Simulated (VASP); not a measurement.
# Nb5As4Pd4 (I4/m) in VASP: single point with r2SCAN

Aim: the single point of Nb5As4Pd4 with r2SCAN.

Everything below comes from runs of VASP 6.6.1. Logs are shortened: lines on timing, memory, paths and dates and some standing lists are left out, and cuts for length are marked.

## (1) The cell of the first run

It takes space group I4/m (No. 87, tetragonal). Conventional cell: a = 10.455 Å, b = 10.455 Å, c = 3.790 Å, α = 90.00°, β = 90.00°, γ = 90.00°. As (site symmetry m) has 3 Pd at 2.44 to 2.50 Å and 6 Nb at 2.64 to 2.91 Å within 3.2 Å. Nb (site symmetry m) has 5 As at 2.64 to 2.91 Å and 4 Pd at 2.94 to 3.06 Å and 6 Nb at 3.02 to 3.55 Å within 3.6 Å. Within 3.5 Å of Nb (site symmetry 4/m) lie 4 As at 2.65 Å and 8 Nb at 3.02 Å. Pd (site symmetry m) has 3 As at 2.44 to 2.50 Å and 5 Pd at 2.86 to 3.04 Å and 4 Nb at 2.94 to 3.06 Å within 3.2 Å.

## (2) Single point, r2SCAN

Contents of POSCAR:

```
Nb5As4Pd4
1.0
    0.0000000000      0.0000000000      3.7902400000
    5.2275940000     -5.2275940000      1.8951200000
    5.2275940000      5.2275940000     -1.8951200000
As Nb Pd
4 5 4
Direct
    0.2448200000      0.8217700000      0.3114100000
    0.0665900000      0.6885900000      0.8217700000
    0.7551800000      0.1782300000      0.6885900000
    0.9334100000      0.3114100000      0.1782300000
    0.3805500000      0.9291700000      0.6902700000
    0.3097200000      0.3097300000      0.9291700000
    0.6194500000      0.0708300000      0.3097300000
    0.6902800000      0.6902700000      0.0708300000
    0.0000000000      0.0000000000      0.0000000000
    0.1102800000      0.2951900000      0.5157500000
    0.4054700000      0.4842500000      0.2951900000
    0.8897200000      0.7048100000      0.4842500000
    0.5945300000      0.5157500000      0.7048100000
```

Contents of INCAR.step1:

```
PREC     = Accurate       # precision mode
ENCUT    = 550            # plane-wave cutoff, eV
ISMEAR   = -1             # smearing method
SIGMA    = 0.1            # smearing width, eV
LREAL    = False          # projectors in reciprocal space
LASPH    = True           # aspherical terms in the spheres
NELM     = 120            # most SCF steps
NBANDS   = 74             # bands
GGA      = PE             # functional
ALGO     = Normal         # electronic algorithm
EDIFF    = 1E-5           # SCF threshold, eV
LWAVE    = True           # write WAVECAR
LCHARG   = False          # write CHGCAR
GGA_COMPAT= False        
KPAR     = 4
```

Contents of INCAR.step2:

```
PREC     = Accurate       # precision mode
ENCUT    = 550            # plane-wave cutoff, eV
EDIFF    = 1E-6           # SCF threshold, eV
ISMEAR   = -1             # smearing method
SIGMA    = 0.1            # smearing width, eV
LREAL    = False          # projectors in reciprocal space
LASPH    = True           # aspherical terms in the spheres
NELM     = 120            # most SCF steps
ALGO     = Normal         # electronic algorithm
ISIF     = 2              # what is computed and relaxed
LWAVE    = False          # write WAVECAR
LCHARG   = False          # write CHGCAR
METAGGA  = R2SCAN         # meta-GGA
LMIXTAU  = True         
NBANDS   = 74             # bands
ISTART   = 1            
GGA_COMPAT= False        
KPAR     = 4
```

Contents of KPOINTS:

```
regular mesh
0
Gamma
  6 6 6
```

Potentials or basis: VASP PAW PBE potentials, release 64 (As, Nb_sv, Pd).

Launch:

```sh
$ cat potpaw_PBE.64/As/POTCAR potpaw_PBE.64/Nb_sv/POTCAR potpaw_PBE.64/Pd/POTCAR > POTCAR
$ cp INCAR.step1 INCAR
$ mpirun -np 4 vasp_std > vasp.out
$ cp INCAR.step2 INCAR
$ mpirun -np 4 vasp_std > vasp.out
```

OUTCAR:

```text
PREC = Accurate
   ENCUT = 550
   EDIFF = 1E-6
   ISMEAR = -1
   LREAL = False
   LASPH = True
   NELM = 120
   ISIF = 2
   METAGGA = R2SCAN
   ISTART = 1

 ion  position               nearest neighbor table
   1  0.245  0.822  0.311-  12 2.44  12 2.44  11 2.50   7 2.64   7 2.64   9 2.65   8 2.77   8 2.77
                             5 2.91
   2  0.067  0.689  0.822-  13 2.44  13 2.44  12 2.50   8 2.64   8 2.64   9 2.65   5 2.77   5 2.77
                             6 2.91
   3  0.755  0.178  0.689-  10 2.44  10 2.44  13 2.50   5 2.64   5 2.64   9 2.65   6 2.77   6 2.77
                             7 2.91
   4  0.933  0.311  0.178-  11 2.44  11 2.44  10 2.50   6 2.64   6 2.64   9 2.65   7 2.77   7 2.77
                             8 2.91
   5  0.381  0.929  0.690-   3 2.64   3 2.64   2 2.77   2 2.77   1 2.91  12 2.94  12 2.94  10 3.00
                             9 3.02   9 3.02  13 3.06
   6  0.310  0.310  0.929-   4 2.64   4 2.64   3 2.77   3 2.77   2 2.91  13 2.94  13 2.94  11 3.00
                             9 3.02   9 3.02  10 3.06
   7  0.619  0.071  0.310-   1 2.64   1 2.64   4 2.77   4 2.77   3 2.91  10 2.94  10 2.94  12 3.00
                             9 3.02   9 3.02  11 3.06
   8  0.690  0.690  0.071-   2 2.64   2 2.64   1 2.77   1 2.77   4 2.91  11 2.94  11 2.94  13 3.00
                             9 3.02   9 3.02  12 3.06
   9  0.000  0.000  0.000-   1 2.65   2 2.65   3 2.65   4 2.65   7 3.02   8 3.02   5 3.02   6 3.02
                             7 3.02   8 3.02   5 3.02   6 3.02
  10  0.110  0.295  0.516-   3 2.44   3 2.44   4 2.50  13 2.86  11 2.86  11 2.86  13 2.86   7 2.94
                             7 2.94   5 3.00  12 3.04   6 3.06
  11  0.405  0.484  0.295-   4 2.44   4 2.44   1 2.50  12 2.86  10 2.86  10 2.86  12 2.86   8 2.94
                             8 2.94   6 3.00  13 3.04   7 3.06
  12  0.890  0.705  0.484-   1 2.44   1 2.44   2 2.50  11 2.86  13 2.86  13 2.86  11 2.86   5 2.94
                             5 2.94   7 3.00  10 3.04   8 3.06
  13  0.595  0.516  0.705-   2 2.44   2 2.44   3 2.50  10 2.86  12 2.86  12 2.86  10 2.86   6 2.94
                             6 2.94   8 3.00  11 3.04   5 3.06

  LATTYP: Found a body centered tetragonal cell.
 ALAT       =    10.4551880000
 C/A-ratio  =     0.3625224147

  Lattice vectors:

 A1 = (   5.2275940000,  -5.2275940000,  -1.8951200000)
 A2 = (  -5.2275940000,   5.2275940000,  -1.8951200000)
 A3 = (   5.2275940000,   5.2275940000,   1.8951200000)

Analysis of symmetry for initial positions (statically):
=====================================================================
 Subroutine PRICEL returns:
 Original cell was already a primitive cell.

 Routine SETGRP: Setting up the symmetry group for a
 body centered tetragonal supercell.

 Subroutine GETGRP returns: Found  8 space group operations
 (whereof  8 operations were pure point group operations)
 out of a pool of 16 trial point group operations.

The static configuration has the point symmetry C_4h.

Analysis of symmetry for dynamics (positions and initial velocities):
=====================================================================
 Subroutine PRICEL returns:
 Original cell was already a primitive cell.

 Routine SETGRP: Setting up the symmetry group for a
 body centered tetragonal supercell.

 Subroutine GETGRP returns: Found  8 space group operations
 (whereof  8 operations were pure point group operations)
 out of a pool of 16 trial point group operations.

The dynamic configuration has the point symmetry C_4h.

 Subroutine INISYM returns: Found  8 space group operations
 (whereof  8 operations are pure point group operations),
 and found     1 'primitive' translations

----------------------------------------------------------------------------------------

                                     Primitive cell

  volume of cell :     207.1574

  direct lattice vectors                    reciprocal lattice vectors
     0.000000000  0.000000000  3.790240000     0.000000000  0.095646295  0.263835535
     5.227594000 -5.227594000  1.895120000     0.095646295 -0.095646295  0.000000000
     5.227594000  5.227594000 -1.895120000     0.095646295  0.095646295  0.000000000

  length of vectors
     3.790240000  7.631969462  7.631969462     0.280637495  0.135264288  0.135264288

  position of ions in fractional coordinates (direct lattice)
     0.244820000  0.821770000  0.311410000
     0.066590000  0.688590000  0.821770000
     0.755180000  0.178230000  0.688590000
     0.933410000  0.311410000  0.178230000
     0.380550000  0.929170000  0.690270000
     0.309720000  0.309730000  0.929170000
     0.619450000  0.070830000  0.309730000
     0.690280000  0.690270000  0.070830000
     0.000000000  0.000000000  0.000000000
     0.110280000  0.295190000  0.515750000
     0.405470000  0.484250000  0.295190000
     0.889720000  0.704810000  0.484250000
     0.594530000  0.515750000  0.704810000

  ion indices of the primitive-cell ions
   primitive index   ion index
                 1           1
                 2           2
                 3           3
                 4           4
                 5           5
                 6           6
                 7           7
                 8           8
                 9           9
                10          10
                11          11
                12          12
                13          13

----------------------------------------------------------------------------------------

 KPOINTS: regular mesh

Automatic generation of k-mesh.
 Grid dimensions read from file:
 generate k-points for:    6    6    6

 Generating k-lattice:

  Cartesian coordinates                     Fractional coordinates (reciprocal lattice)
     0.000000000  0.015941049  0.043972589     0.166666667 -0.000000000  0.000000000
     0.015941049 -0.015941049  0.000000000     0.000000000  0.166666667  0.000000000
     0.015941049  0.015941049  0.000000000     0.000000000  0.000000000  0.166666667

  Length of vectors
     0.046772916  0.022544048  0.022544048

  Shift w.r.t. Gamma in fractional coordinates (k-lattice)
     0.000000000  0.000000000  0.000000000

 Subroutine IBZKPT returns following result:
 ===========================================

 Found     36 irreducible k-points:

 Following reciprocal coordinates:
            Coordinates               Weight
  0.000000  0.000000  0.000000      1.000000
  0.166667 -0.000000  0.000000      8.000000
  0.333333 -0.000000  0.000000      8.000000
  0.500000  0.000000 -0.000000      4.000000
  0.000000  0.166667  0.000000      4.000000
  0.333333  0.166667  0.000000      8.000000
[... 16 lines left out ...]
  0.166667  0.333333  0.166667      8.000000
 -0.333333  0.333333  0.166667      4.000000
 [... further k-points ...]
   k-points           NKPTS =     36   k-points in BZ     NKDIM =     36   number of bands    NBANDS=     74
   number of dos      NEDOS =    301   number of ions     NIONS =     13
   total plane-waves  NPLWV = 108000
   dimension x,y,z NGX =    30 NGY =   60 NGZ =   60
   dimension x,y,z NGXF=    60 NGYF=  120 NGZF=  120
   ions per type =               4   5   4
   NGX,Y,Z   is equivalent  to a cutoff of  13.16, 13.07, 13.07 a.u.
   NGXF,Y,Z  is equivalent  to a cutoff of  26.32, 26.14, 26.14 a.u.
 SYSTEM =  unknown system
   PREC   = accura    normal or accurate (medium, high low for compatibility)
   ISTART =      1    job   : 0-new  1-cont  2-samecut
   ICHARG =      0    charge: 1-file 2-atom 10-const
   ISPIN  =      1    spin polarized calculation?
   LNONCOLLINEAR =      F non collinear calculations
   LSORBIT =      F    spin-orbit coupling
   LASPH  =      T    aspherical Exc in radial PAW
   ENCUT  =  550.0 eV  40.42 Ry    6.36 a.u.   7.25 14.59 14.59*2*pi/ulx,y,z
   NELM   =    120;   NELMIN=  2; NELMDL=  0     # of ELM steps
   EDIFF  = 0.1E-05   stopping-criterion for ELM
   LREAL  =      F    real-space projection
   EDIFFG = 0.1E-04   stopping-criterion for IOM
   NSW    =      0    number of steps for IOM
   IBRION =     -1    ionic relax: 0-MD 1-quasi-New 2-CG
   NFREE  =      0    steps in history (QN), initial steepest desc. (CG)
   ISIF   =      2    stress and relaxation
   ISYM   =      2    0-nonsym 1-usesym 2-fastsym
   POTIM  = 0.5000    time-step for ionic-motion
   TEBEG  =    0.0;   TEEND  =   0.0 temperature during run
   PSTRESS=    0.0 pullay stress
   NELECT =     125.0000    total number of electrons
   NUPDOWN=      -1.0000    fix difference up-down
   EMIN   =  10.00;   EMAX   =-10.00  energy-range for DOS
   EFERMI =   0.00;   METHOD = LEGACY
   ISMEAR =    -1;   SIGMA  =   0.10  broadening in eV -4-tet -1-fermi 0-gaus
   EFERMI_NEDOS =   21; number of points for ismear=-14 and -15
   IALGO  =     38    algorithm
   IMIX   =      4    mixing-type and parameters
     AMIX     =   0.40;   BMIX     =  1.00
     AMIX_MAG =   1.60;   BMIX_MAG =  1.00
  volume/ion in A,a.u.               =      15.94       107.54
  Fermi-wavevector in a.u.,A,eV,Ry     =   1.383390  2.614228 26.038401  1.913768
  Thomas-Fermi vector in A             =   2.507993
   LORBIT       =      0    0 simple, 1 ext, 2 COOP (PROOUT), +10 PAW based schemes
   METAGGA = R2SCAN    functional components
   LHFCALC =     F    Hartree Fock is set to
   AEXX    =    0.0000 exact exchange contribution
   IVDW    =     0    specifies the selected vdW correction
   LEPSILON=     F    determine dielectric tensor
   LRPA    =     F    only Hartree local field effects (RPA)
 non-spin polarized calculation
  energy-cutoff  :      550.00
  volume of cell :      207.16
 maximum number of plane-waves:      6104
 NGX is ok and might be reduce to    30
   NGX = 15   NGY = 29   NGZ = 29

 number of electron     125.0000006 magnetization

 Free energy of the ion-electron system (eV)
  ---------------------------------------------------
  ext. energy  EPLUGINS =         0.00000000
  ---------------------------------------------------
  free energy    TOTEN  =      -282.28898114 eV

  energy without entropy =     -282.09580720  energy(sigma->0) =     -282.19239417

 E-fermi :  11.0579     XC(G=0): -13.4607

 val. band max:       11.0557782814   @ k =  -0.3333   0.3333   0.0000
 cond. band min:      11.0659877821   @ k =   0.3333   0.1667   0.1667
 fundamental gap:      0.0102095008
 Fermi energy:        11.0578771882

 k-point     1 :       0.0000    0.0000    0.0000
  band No.  band energies     occupation
      1     -46.3406      2.00000
      2     -46.3160      2.00000
      3     -46.3160      2.00000
      4     -46.3141      2.00000
      5     -45.7551      2.00000
      6     -21.8575      2.00000
[... 1837 lines left out ...]
     73      13.3443      0.00000
     74      13.3846      0.00000

 [... further k-points ...]

------------------------ aborting loop because EDIFF is reached ----------------------------------------

  FORCE on cell =-STRESS in cart. coord.  units (eV):
  Direction    XX          YY          ZZ          XY          YZ          ZX
  --------------------------------------------------------------------------------------
  -------------------------------------------------------------------------------------
  Total        3.8750307      3.8750307      2.9703783      0.0000004      0.0000000     -0.0000000
  in kB       29.9699019     29.9699019     22.9732237      0.0000028      0.0000000     -0.0000000
  external PRESSURE =      27.6376759 kB  Pullay stress =       0.0000000 kB

 VOLUME and BASIS-vectors are now :
 -----------------------------------------------------------------------------
  energy-cutoff  :      550.00
  volume of cell :      207.16
      direct lattice vectors                 reciprocal lattice vectors
     0.000000000  0.000000000  3.790240000     0.000000000  0.095646295  0.263835535
     5.227594000 -5.227594000  1.895120000     0.095646295 -0.095646295  0.000000000
     5.227594000  5.227594000 -1.895120000     0.095646295  0.095646295  0.000000000

 POSITION                                       TOTAL-FORCE (eV/Angst)
 -----------------------------------------------------------------------------------
      5.92380     -2.66795      1.89512         0.023526     -0.107856     -0.000000
      7.89555      0.69621     -0.00000         0.107856      0.023526      0.000000
      4.53138      2.66795      1.89512        -0.023526      0.107856      0.000000
      2.55964     -0.69621      3.79024        -0.107856     -0.023526      0.000000
      8.46577     -1.24887      1.89512         0.132330      0.045525     -0.000000
      6.47647      3.23818      0.00000        -0.045525      0.132330      0.000000
      1.98941      1.24887      1.89512        -0.132330     -0.045525     -0.000000
      3.97872     -3.23818      3.79024         0.045525     -0.132330     -0.000000
      0.00000      0.00000      0.00000        -0.000000      0.000000      0.000000
      4.23927      1.15300      0.00000        -0.010770      0.067826     -0.000000
      4.07460     -0.98833      1.89512        -0.067826     -0.010770     -0.000000
      6.21592     -1.15300      3.79024         0.010770     -0.067826      0.000000
      6.38059      0.98833      1.89512         0.067826      0.010770      0.000000
 -----------------------------------------------------------------------------------
    total drift:                                0.000000      0.000000      0.000000

  FREE ENERGIE OF THE ION-ELECTRON SYSTEM (eV)
  ---------------------------------------------------
  free  energy   TOTEN  =      -282.2889811351 eV

  energy  without entropy=     -282.0958071953  energy(sigma->0) =     -282.19239417
```

It took 26 min on 4 MPI ranks of Intel Xeon Platinum 8259CL at 2.50GHz (Skylake/Cascade Lake), shared host; peak memory 0.69 GiB.

What came out:

| Item | Value |
| --- | --- |
| Free energy | -282.2890 eV |
| Pressure | 2.8 GPa |
| Largest force | 0.140 eV/Å |
| Band gap on the k mesh | zero (an odd number of electrons rules out a gap without spin polarisation) |

Forces on the atoms (eV/Å):
```
As   0.024 -0.108  0.000
As   0.108  0.024  0.000
As  -0.024  0.108  0.000
As  -0.108 -0.024  0.000
Nb   0.132  0.046  0.000
Nb  -0.046  0.132  0.000
Nb  -0.132 -0.046  0.000
Nb   0.046 -0.132  0.000
Nb   0.000  0.000  0.000
Pd  -0.011  0.068  0.000
Pd  -0.068 -0.011  0.000
Pd   0.011 -0.068  0.000
Pd   0.068  0.011  0.000
```

Levels at points of the mesh, in eV from the Fermi level:
```csv
k point,band 61,band 62,band 63,band 64,band 65,band 66
"(0.00, 0.00, 0.00)",-0.43,-0.36,-0.36,0.00,0.57,0.93
"(0.50, 0.00, 0.00)",-0.74,-0.35,-0.17,0.86,0.95,0.98
"(0.00, 0.50, 0.00)",-0.55,-0.30,-0.08,0.25,0.42,0.47
"(0.00, 0.50, 0.50)",-0.59,-0.07,-0.07,-0.05,-0.04,0.69
```

Caveat: the PAW data sets were made with another functional, which shifts forces and pressure a little.
